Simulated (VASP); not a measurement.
Input of a VASP 6.6.1 run:

Contents of INCAR:

```
ALGO = Normal
EDIFF = 1E-6
ENCUT = 520
ISIF = 2
ISMEAR = -1
ISPIN = 2
LASPH = T
LCHARG = F
LMAXMIX = 4
LMIXTAU = T
LORBIT = 11
LREAL = F
LWAVE = F
MAGMOM = 0 0 3
METAGGA = MS2
NBANDS = 24
NELM = 120
PREC = Accurate
SIGMA = 0.05
```

File KPOINTS:

```
k-points
0
Gamma
  6 6 3
```

Contents of POSCAR:

```
CrBr2
1.0
    3.7446690000     -1.8310550000      0.0000000000
    3.7446690000      1.8310550000      0.0000000000
   -0.7268470000      0.0000000000      6.4659460000
Br Cr
2 1
Direct
    0.3542260000      0.3542260000      0.7667720000
    0.6457740000      0.6457740000      0.2332280000
    0.0000000000      0.0000000000      0.0000000000
```

File KPOINTS_OPT:

```
path GYFLI,I1ZF1,YX1,XGN,MG
20
line-mode
reciprocal
 0.0000000000  0.0000000000  0.0000000000  G
 0.5000000000  0.5000000000 -1.0000000000  Y

 0.5000000000  0.5000000000 -1.0000000000  Y
 0.2559346213  0.2559346213 -1.3555755693  F

 0.2559346213  0.2559346213 -1.3555755693  F
 0.5000000000  0.5000000000 -0.5000000000  L

 0.5000000000  0.5000000000 -0.5000000000  L
 0.6972530148  0.3027469852 -0.5000000000  I

 0.3027469852 -0.3027469852  0.5000000000  I1
 0.0000000000  0.0000000000  0.5000000000  Z

 0.0000000000  0.0000000000  0.5000000000  Z
 0.7440653787  0.7440653787  0.3555755693  F1

 0.5000000000  0.5000000000 -1.0000000000  Y
 0.6248424556  0.3751575444 -1.0000000000  X1

 0.3751575444 -0.3751575444  0.0000000000  X
 0.0000000000  0.0000000000  0.0000000000  G

 0.0000000000  0.0000000000  0.0000000000  G
 0.5000000000  0.0000000000 -0.5000000000  N

 0.5000000000  0.0000000000  0.0000000000  M
 0.0000000000  0.0000000000  0.0000000000  G
```

Potentials or basis: VASP PAW PBE potentials, release 64 (Br, Cr_pv).

The run is started by

```bash
$ cat potpaw_PBE.64/Br/POTCAR potpaw_PBE.64/Cr_pv/POTCAR > POTCAR
$ mpirun -np 1 vasp_std > vasp.out
```

Problem. What does it give for the net moment?

Solution. 4.00 μB per cell.

Problem. What does it give for the site moments?

Solution. Br -0.02; Cr +3.89 μB.

Stress tensor (GPa, compression positive):
```
-0.89  0.00 -0.28
 0.00 -1.37  0.00
-0.28  0.00 -0.87
```

Caveat: the PAW data sets were made with another functional, which shifts forces and pressure a little.

The MS2 band structure behind this (3 atoms in its input) took 25 min on one MPI rank of Intel Xeon Platinum 8488C (Sapphire Rapids). The host was shared with other jobs.
